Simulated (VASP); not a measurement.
# Gap of NbInO4, level by level

How far up the ladder of functionals must one climb to get the gap of NbInO4 right? The levels: LDA, r2SCAN, TB-mBJ, BLYP, AM05, HSE06, LDA + SOC and TB-mBJ + SOC. The start is a cell from a database of measured crystal structures.

Main program and level: VASP 6.6.1; LDA; plane waves and PAW (Nb_sv, In_d, O), in the first sound run; inputs show where later runs differ.

**Measured values to reproduce.**

For InNbO4, monoclinic wolframite-type (ground powder from earlier studies, 300 K), “Accurate Determination of the Band-Gap Energy of the Rare-Earth Niobate Series” (2024, arxiv:2401.13477) gives, by diffuse reflectance: band gap (direct gap from Elliott-Toyozawa fit) 4.7 eV [Model-dependent: Elliott-Toyozawa fit to powder Kubelka-Munk spectrum; Tauc analysis …].

## Step 1: The starting structure

Symmetry: P2/c, No. 13, monoclinic system. Conventional cell: a = 4.835 Å, b = 5.771 Å, c = 5.144 Å, α = 90.00°, β = 91.13°, γ = 90.00°. Nb has 6 O at 1.88 to 2.15 Å nearest. In has 6 O at 2.10 to 2.23 Å nearest. Nearest to O lie 1 Nb at 1.88 Å and 2 In at 2.15 to 2.23 Å. O has 2 Nb at 1.98 to 2.15 Å and 1 In at 2.10 Å nearest. Farther neighbours and most contacts between anions are not listed.

## Step 2: Bands with LDA, k 3×3×3

Levels along the symmetry lines show where the bands peak and cross; KPOINTS_OPT computes them in the converged potential. LDA, the lowest rung, knows the local density alone.

Input file INCAR:

```
SYSTEM = NbInO4
PREC = Accurate
ENCUT = 520
EDIFF = 1E-06
NELM = 100
ISMEAR = 0
SIGMA = 0.02
LREAL = .FALSE.
ALGO = Normal
GGA = CA
NBANDS = 78
LASPH = .TRUE.
LORBIT = 11
LWAVE = .FALSE.
LCHARG = .FALSE.
KPAR = 2
NCORE = 4
```

Input file POSCAR:

```
NbInO4
1.0
    4.8355000000      0.0000000000      0.0000000000
    0.0000000000      5.7709000000      0.0000000000
   -0.1014445258      0.0000000000      5.1429996119
Nb In O
2 2 8
Direct
    0.0000000000      0.1779000000      0.2500000000
    0.0000000000      0.8221000000      0.7500000000
    0.5000000000      0.6825000000      0.2500000000
    0.5000000000      0.3175000000      0.7500000000
    0.2600000000      0.6180000000      0.9010000000
    0.7400000000      0.6180000000      0.5990000000
    0.7400000000      0.3820000000      0.0990000000
    0.2600000000      0.3820000000      0.4010000000
    0.2170000000      0.8980000000      0.4380000000
    0.7830000000      0.8980000000      0.0620000000
    0.7830000000      0.1020000000      0.5620000000
    0.2170000000      0.1020000000      0.9380000000
```

Input file KPOINTS:

```
Automatic mesh
0
Gamma
3 3 3
0 0 0
```

Input file KPOINTS_OPT:

```
Line mode
12
Line-mode
Reciprocal
  0.00000000   0.00000000   0.00000000 GAMMA
  0.00000000   0.00000000   0.50000000 Y

  0.00000000   0.00000000   0.50000000 Y
 -0.49092182   0.00000000   0.51029911 H

 -0.49092182   0.00000000   0.51029911 H
 -0.50000000   0.00000000   0.50000000 C

 -0.50000000   0.00000000   0.50000000 C
 -0.50000000   0.50000000   0.50000000 E

 -0.50000000   0.50000000   0.50000000 E
 -0.50907818   0.50000000   0.48970089 M1

 -0.50907818   0.50000000   0.48970089 M1
 -0.50000000   0.50000000   0.00000000 A

 -0.50000000   0.50000000   0.00000000 A
 -0.50000000   0.00000000   0.00000000 X

 -0.50000000   0.00000000   0.00000000 X
 -0.50907818   0.00000000   0.48970089 H1

 -0.49092182   0.50000000   0.51029911 M
  0.00000000   0.50000000   0.50000000 D

  0.00000000   0.50000000   0.50000000 D
  0.00000000   0.50000000   0.00000000 Z

  0.00000000   0.00000000   0.50000000 Y
  0.00000000   0.50000000   0.50000000 D
```

PAW data sets: Nb_sv, In_d and O (PBE family, release 64).

Launch:

```
$ mpirun -np 8 vasp_std
```

Log:

```text
[banner, memory and clock lines left out]
running    8 mpi-ranks, on    1 nodes
 distrk:  each k-point on    4 cores,    2 groups
 distr:  one band on    4 cores,    1 groups

 POSCAR found type information on POSCAR NbInO
 POSCAR found :  3 types and      12 ions
|                                                                             |
|               ----> ADVICE to this user running VASP <----                  |
|                                                                             |
|     You enforced a specific xc type in the INCAR file but a different       |
|     [... a line on the potential file left out ...]
|     I HOPE YOU KNOW WHAT YOU ARE DOING!                                     |
|                                                                             |

 LDA part: xc-table for (Slater(with rela. corr.)+CA(PZ))
 , standard interpolation
 POSCAR, INCAR and KPOINTS ok, starting setup
 FFT: planning ... GRIDC
 FFT: planning ... GRID_SOFT
 FFT: planning ... GRID
 WAVECAR not read
 entering main loop
       N       E                     dE             d eps       ncg     rms          rms(c)
DAV:   1     0.148468762001E+04    0.14847E+04   -0.45897E+04  1592   0.159E+03
DAV:   2     0.149322238736E+03   -0.13354E+04   -0.12114E+04  1640   0.543E+02
DAV:   3    -0.100367539232E+03   -0.24969E+03   -0.23784E+03  1932   0.223E+02
DAV:   4    -0.120924367217E+03   -0.20557E+02   -0.20281E+02  2312   0.672E+01
DAV:   5    -0.122186193826E+03   -0.12618E+01   -0.12569E+01  2848   0.125E+01    0.299E+01
DAV:   6    -0.103761377105E+03    0.18425E+02   -0.45911E+01  2418   0.520E+01    0.145E+01
DAV:   7    -0.103159014131E+03    0.60236E+00   -0.62663E+00  2320   0.133E+01    0.677E+00
DAV:   8    -0.102976510449E+03    0.18250E+00   -0.50197E-01  2368   0.392E+00    0.265E+00
DAV:   9    -0.102945435014E+03    0.31075E-01   -0.94253E-02  2424   0.185E+00    0.998E-01
DAV:  10    -0.102943945275E+03    0.14897E-02   -0.20403E-02  2368   0.876E-01    0.269E-01
DAV:  11    -0.102944234315E+03   -0.28904E-03   -0.33523E-03  2192   0.349E-01    0.176E-01
DAV:  12    -0.102944271123E+03   -0.36808E-04   -0.24660E-04  2528   0.841E-02    0.119E-01
DAV:  13    -0.102944271939E+03   -0.81571E-06   -0.19692E-05  2400   0.312E-02    0.600E-02
DAV:  14    -0.102944270747E+03    0.11923E-05   -0.20653E-05  2360   0.324E-02    0.605E-03
DAV:  15    -0.102944270890E+03   -0.14359E-06   -0.21255E-06  1600   0.849E-03
   1 F= -.10294427E+03 E0= -.10294427E+03  d E =-.251370E-34
 Start KPOINTS_OPT (optional k-point list driver)
k-point batch [1-10\132]
       N       E                     dE             ncg
DAV:   1     0.815998537002E+04    0.94951E+03     1610
DAV:   2    -0.463856476396E+04   -0.12799E+05     1584
DAV:   3    -0.699382620799E+04   -0.23553E+04     1982
DAV:   4    -0.719757965165E+04   -0.20375E+03     2344
DAV:   5    -0.720995962933E+04   -0.12380E+02     2744
DAV:   6    -0.721016717438E+04   -0.20755E+00     2476
DAV:   7    -0.721017452373E+04   -0.73494E-02     2664
DAV:   8    -0.721017474877E+04   -0.22504E-03     2314
DAV:   9    -0.721017476146E+04   -0.12690E-04     2042
DAV:  10    -0.721017476196E+04   -0.50383E-06     1330
[...]
k-point batch [131-132\132]
       N       E                     dE             ncg
DAV:   1     0.191135395759E+05   -0.30214E+04      326
DAV:   2     0.165544699685E+05   -0.25591E+04      312
DAV:   3     0.160842150492E+05   -0.47025E+03      404
DAV:   4     0.160438996906E+05   -0.40315E+02      456
DAV:   5     0.160420207684E+05   -0.18789E+01      544
DAV:   6     0.160419995251E+05   -0.21243E-01      472
DAV:   7     0.160419985702E+05   -0.95494E-03      520
DAV:   8     0.160419985479E+05   -0.22285E-04      456
DAV:   9     0.160419985472E+05   -0.74576E-06      368
```

The job ended after 65 s (8 MPI ranks of Intel Xeon 6975P-C (Granite Rapids), shared host; peak memory 1.6 GiB).

Lines that name or quote the potential files are left out of all logs, and their timing lines are given in words.

From OUTCAR (step 2):

```text
ion  position               nearest neighbor table
   1  0.000  0.178  0.250-   7 1.88   8 1.88  11 1.98  12 1.98   9 2.15  10 2.15
   2  0.000  0.822  0.750-   5 1.88   6 1.88   9 1.98  10 1.98  11 2.15  12 2.15
   3  0.500  0.682  0.250-   9 2.10  10 2.10   5 2.15   6 2.15   7 2.23   8 2.23   4 3.32   4 3.32

  LATTYP: Found a simple monoclinic cell.
 ALAT       =     4.8355000000
 B/A-ratio  =     1.1934443181
 C/A-ratio  =     1.0637989867
 COS(beta)  =    -0.0197209420

 Subroutine GETGRP returns: Found  4 space group operations
 (whereof  2 operations were pure point group operations)

The static configuration has the point symmetry S_2 .
 The point group associated with its full space group is C_2h.

 Found     10 irreducible k-points:

   k-points           NKPTS =     10   k-points in BZ     NKDIM =     10   number of bands    NBANDS=     78

   dimension x,y,z NGX =    36 NGY =   48 NGZ =   40
   dimension x,y,z NGXF=    72 NGYF=   96 NGZF=   80

   ENCUT  =  520.0 eV  38.22 Ry    6.18 a.u.   8.99 10.73  9.56*2*pi/ulx,y,z

   NELECT =     100.0000    total number of electrons

 k-points in reciprocal lattice and weights: Automatic mesh
   0.00000000  0.00000000  0.00000000       0.037
   0.33333333  0.00000000  0.00000000       0.074
   0.00000000  0.33333333  0.00000000       0.074
   0.33333333  0.33333333  0.00000000       0.148
   0.00000000  0.00000000  0.33333333       0.074
   0.33333333  0.00000000  0.33333333       0.074
  -0.33333333  0.00000000  0.33333333       0.074
   0.00000000  0.33333333  0.33333333       0.148
   0.33333333  0.33333333  0.33333333       0.148
  -0.33333333  0.33333333  0.33333333       0.148

 average (electrostatic) potential at core
       1 -83.0653       2 -83.0653       3 -93.5964       4 -93.5964       5 -68.5006
       6 -68.5006       7 -68.5006       8 -68.5006       9 -68.3449      10 -68.3449
      11 -68.3449      12 -68.3449

 E-fermi :   4.8541

 k-point     1 :       0.0000    0.0000    0.0000
  band No.  band energies     occupation
    ...
     46       4.0408      2.00000
     47       4.1535      2.00000
     48       4.1587      2.00000
     49       4.5133      2.00000
     50       4.5548      2.00000
     51       8.1758      0.00000
     52       8.6244      0.00000
     53       8.7811      0.00000
     54       8.8171      0.00000
     55       9.0207      0.00000
    ...

 k-point     2 :       0.3333    0.0000    0.0000
  band No.  band energies     occupation
    ...
     46       4.0136      2.00000
     47       4.1562      2.00000
     48       4.2106      2.00000
     49       4.5172      2.00000
     50       4.6410      2.00000
     51       8.4852      0.00000
     52       8.6344      0.00000
     53       8.6486      0.00000
     54       8.9693      0.00000
     55       9.2908      0.00000
    ...

 k-point     3 :       0.0000    0.3333    0.0000
  band No.  band energies     occupation
    ...
     46       3.8623      2.00000
     47       4.0574      2.00000
     48       4.2658      2.00000
     49       4.3377      2.00000
     50       4.5982      2.00000
     51       8.0434      0.00000
     52       8.6422      0.00000
     53       8.9785      0.00000
     54       9.0631      0.00000
     55       9.4616      0.00000
    ...

  Total       -3.2241535     -3.0270623     -3.8349191      0.0000000      0.0000000      0.4234544
  in kB      -35.9935647    -33.7932927    -42.8119852      0.0000000      0.0000000      4.7273284
  external PRESSURE =     -37.5329476 kB  Pullay stress =       0.0000000 kB

  energy-cutoff  :      520.00
  volume of cell :      143.52
      direct lattice vectors                 reciprocal lattice vectors
     4.835500000  0.000000000  0.000000000     0.206803847  0.000000000  0.004079160
     0.000000000  5.770900000  0.000000000     0.000000000  0.173283197  0.000000000
    -0.101444526  0.000000000  5.142999612     0.000000000  0.000000000  0.194439058

 POSITION                                       TOTAL-FORCE (eV/Angst)
 -----------------------------------------------------------------------------------
     -0.02536      1.02664      1.28575        -0.000000     -0.199141      0.000000
     -0.07608      4.74426      3.85725        -0.000000      0.199141     -0.000000
      2.39239      3.93864      1.28575        -0.000000     -0.147418      0.000000
      2.34167      1.83226      3.85725        -0.000000      0.147418      0.000000
      1.16583      3.56642      4.63384        -0.035189      0.053134     -0.020483
      3.51750      3.56642      3.08066         0.035189      0.053134      0.020483
      3.56823      2.20448      0.50916         0.035189     -0.053134      0.020483
      1.21655      2.20448      2.06234        -0.035189     -0.053134     -0.020483
      1.00487      5.18227      2.25263        -0.321168      0.092694      0.123671
      3.77991      5.18227      0.31887         0.321168      0.092694     -0.123671
      3.72918      0.58863      2.89037         0.321168     -0.092694     -0.123671
      0.95415      0.58863      4.82413        -0.321168     -0.092694      0.123671
 -----------------------------------------------------------------------------------
    total drift:                                0.000000      0.000000      0.000000

  FREE ENERGIE OF THE ION-ELECTRON SYSTEM (eV)
  ---------------------------------------------------
  free  energy   TOTEN  =      -102.9442708902 eV

  energy  without entropy=     -102.9442708902  energy(sigma->0) =     -102.94427089

 total charge
# of ion       s       p       d       tot
------------------------------------------
    1        2.218   6.141   2.097  10.455
    2        2.218   6.141   2.097  10.455
    3        0.628   0.662  10.083  11.373
    4        0.628   0.662  10.083  11.373
    5        1.560   3.463   0.000   5.023
    6        1.560   3.463   0.000   5.023
    7        1.560   3.463   0.000   5.023
    8        1.560   3.463   0.000   5.023
    9        1.550   3.480   0.000   5.030
   10        1.550   3.480   0.000   5.030
   11        1.550   3.480   0.000   5.030
   12        1.550   3.480   0.000   5.030
--------------------------------------------------
tot         18.131  41.378  24.359  83.868

[... 3 further parts left out ...]
```

Spin-orbit coupling is off here; with elements this heavy it splits and shifts levels by tenths of an eV or more. The PAW data sets were made with PBE, though LDA sets exist; this is a small mismatch. At this level the cell is under a tension of 3.8 GPa, so at these settings it is away from equilibrium.

Numbers from this step:

```yaml
scf_cycles: 15
electrons: 100
bands: 78
irreducible_k_points: 10
symmetry_operations: 4
free_energy_toten: -102.9443 eV
fermi_energy: 4.854 eV
pressure: -3.753 GPa
metallic: no
least_gap_on_mesh_and_path: 3.212 eV
least_direct_gap_on_mesh_and_path: 3.362 eV
valence_top_at_k: -0.3333, 0, 0.3333
conduction_bottom_at_k: -0.1785, 0, 0.5037
least_direct_gap_at_k: 0, 0.5, 0
```

Electronic bands along the path, in eV, zero at the valence-band top; v1 is the highest filled band, c1 the lowest empty one:

| point | v4 | v3 | v2 | v1 | c1 | c2 | c3 | c4 |
| --- | --- | --- | --- | --- | --- | --- | --- | --- |
| Γ | -0.53 | -0.52 | -0.17 | -0.13 | 3.49 | 3.94 | 4.10 | 4.13 |
| 0.45 of the way | -0.48 | -0.35 | -0.16 | -0.16 | 3.44 | 3.61 | 4.05 | 4.05 |
| Y | -0.43 | -0.43 | -0.23 | -0.23 | 3.35 | 3.35 | 4.06 | 4.06 |
| 0.55 of the way | -0.53 | -0.40 | -0.27 | -0.16 | 3.27 | 3.94 | 4.05 | 4.25 |
| H | -0.53 | -0.50 | -0.17 | -0.17 | 3.78 | 3.84 | 4.22 | 4.25 |
| 0.45 of the way | -0.53 | -0.51 | -0.17 | -0.17 | 3.79 | 3.82 | 4.23 | 4.25 |
| C | -0.52 | -0.52 | -0.17 | -0.17 | 3.81 | 3.81 | 4.24 | 4.24 |
| 0.55 of the way | -0.61 | -0.61 | -0.25 | -0.25 | 3.93 | 3.93 | 4.09 | 4.09 |
| E | -0.81 | -0.81 | -0.31 | -0.31 | 3.94 | 3.94 | 4.04 | 4.04 |
| 0.55 of the way | -0.82 | -0.81 | -0.31 | -0.31 | 3.94 | 3.95 | 4.04 | 4.05 |
| M1 | -0.82 | -0.80 | -0.32 | -0.30 | 3.94 | 3.95 | 4.04 | 4.05 |
| 0.55 of the way | -0.76 | -0.60 | -0.30 | -0.26 | 3.76 | 3.79 | 4.29 | 4.36 |
| A | -0.68 | -0.51 | -0.34 | -0.16 | 3.91 | 3.91 | 4.12 | 4.27 |
| 0.55 of the way | -0.65 | -0.47 | -0.29 | -0.06 | 3.90 | 3.95 | 4.09 | 4.27 |
| X | -0.39 | -0.27 | -0.26 | -0.01 | 3.90 | 3.94 | 3.95 | 4.38 |
| 0.45 of the way | -0.48 | -0.47 | -0.09 | -0.09 | 3.71 | 3.96 | 4.14 | 4.28 |
| H1 | -0.53 | -0.50 | -0.17 | -0.17 | 3.78 | 3.84 | 4.22 | 4.25 |
| jump to M | -0.82 | -0.80 | -0.32 | -0.30 | 3.94 | 3.95 | 4.04 | 4.05 |
| 0.55 of the way | -0.59 | -0.45 | -0.30 | -0.16 | 3.51 | 3.68 | 4.18 | 4.31 |
| D | -0.53 | -0.53 | -0.35 | -0.35 | 3.55 | 3.55 | 4.30 | 4.30 |
| 0.45 of the way | -0.82 | -0.77 | -0.21 | -0.21 | 3.38 | 3.99 | 4.16 | 4.35 |
| Z | -0.58 | -0.54 | -0.36 | -0.05 | 3.31 | 4.10 | 4.31 | 4.42 |
| jump to Y | -0.43 | -0.43 | -0.23 | -0.23 | 3.35 | 3.35 | 4.06 | 4.06 |
| 0.55 of the way | -0.43 | -0.43 | -0.35 | -0.35 | 3.46 | 3.46 | 4.26 | 4.26 |
| D | -0.53 | -0.53 | -0.35 | -0.35 | 3.55 | 3.55 | 4.30 | 4.30 |

Of the projections kept (Nb, In, O), the largest for each band there; the rest of the weight can lie on other orbitals:

```csv
point,v4,v3,v2,v1,c1,c2,c3,c4
Γ,O 0.87,O 0.86,O 0.99,O 0.98,Nb 0.65,Nb 0.42,Nb 0.78,Nb 0.76
Y,O 0.89,O 0.89,O 0.93,O 0.93,Nb 0.57,Nb 0.57,Nb 0.76,Nb 0.76
H,O 0.90,O 0.91,O 0.96,O 0.96,Nb 0.71,Nb 0.72,Nb 0.75,Nb 0.74
C,O 0.91,O 0.91,O 0.96,O 0.96,Nb 0.71,Nb 0.71,Nb 0.75,Nb 0.75
E,O 0.92,O 0.92,O 0.96,O 0.96,Nb 0.66,Nb 0.66,Nb 0.77,Nb 0.77
M1,O 0.92,O 0.92,O 0.96,O 0.96,Nb 0.69,Nb 0.64,Nb 0.75,Nb 0.79
```

Force by atom:

```
atom  x (eV/Å)  y (eV/Å)  z (eV/Å)   size
 Nb1     0.000    -0.199     0.000  0.199
 Nb2     0.000     0.199     0.000  0.199
 In3     0.000    -0.147     0.000  0.147
 In4     0.000     0.147     0.000  0.147
  O5    -0.035     0.053    -0.020  0.067
  O6     0.035     0.053     0.020  0.067
  O7     0.035    -0.053     0.020  0.067
  O8    -0.035    -0.053    -0.020  0.067
  O9    -0.321     0.093     0.124  0.356
 O10     0.321     0.093    -0.124  0.356
 O11     0.321    -0.093    -0.124  0.356
 O12    -0.321    -0.093     0.124  0.356
```

The gap is 3.21 eV, indirect.

(Continued in part 2 of 6.)

[Lines on the potential files, build, host, timing and source positions are cut from VASP's logs without a mark.]

[Logs are printed without paths, hosts, clocks, repeated set-up lines and the standing remarks that a program may print on its own settings, such as how far it seeks lower states.]

[Hosts, paths, dates, database ids (printed as entryN), source tags and the programs' standing remarks are cut or masked in the printed files.]

[A measured line is paired with the nearest computed mode of its activity, which favours agreement.]

[In band tables of VASP the shares of atoms and orbitals are scaled to a sum of 1 inside the atoms' spheres.]
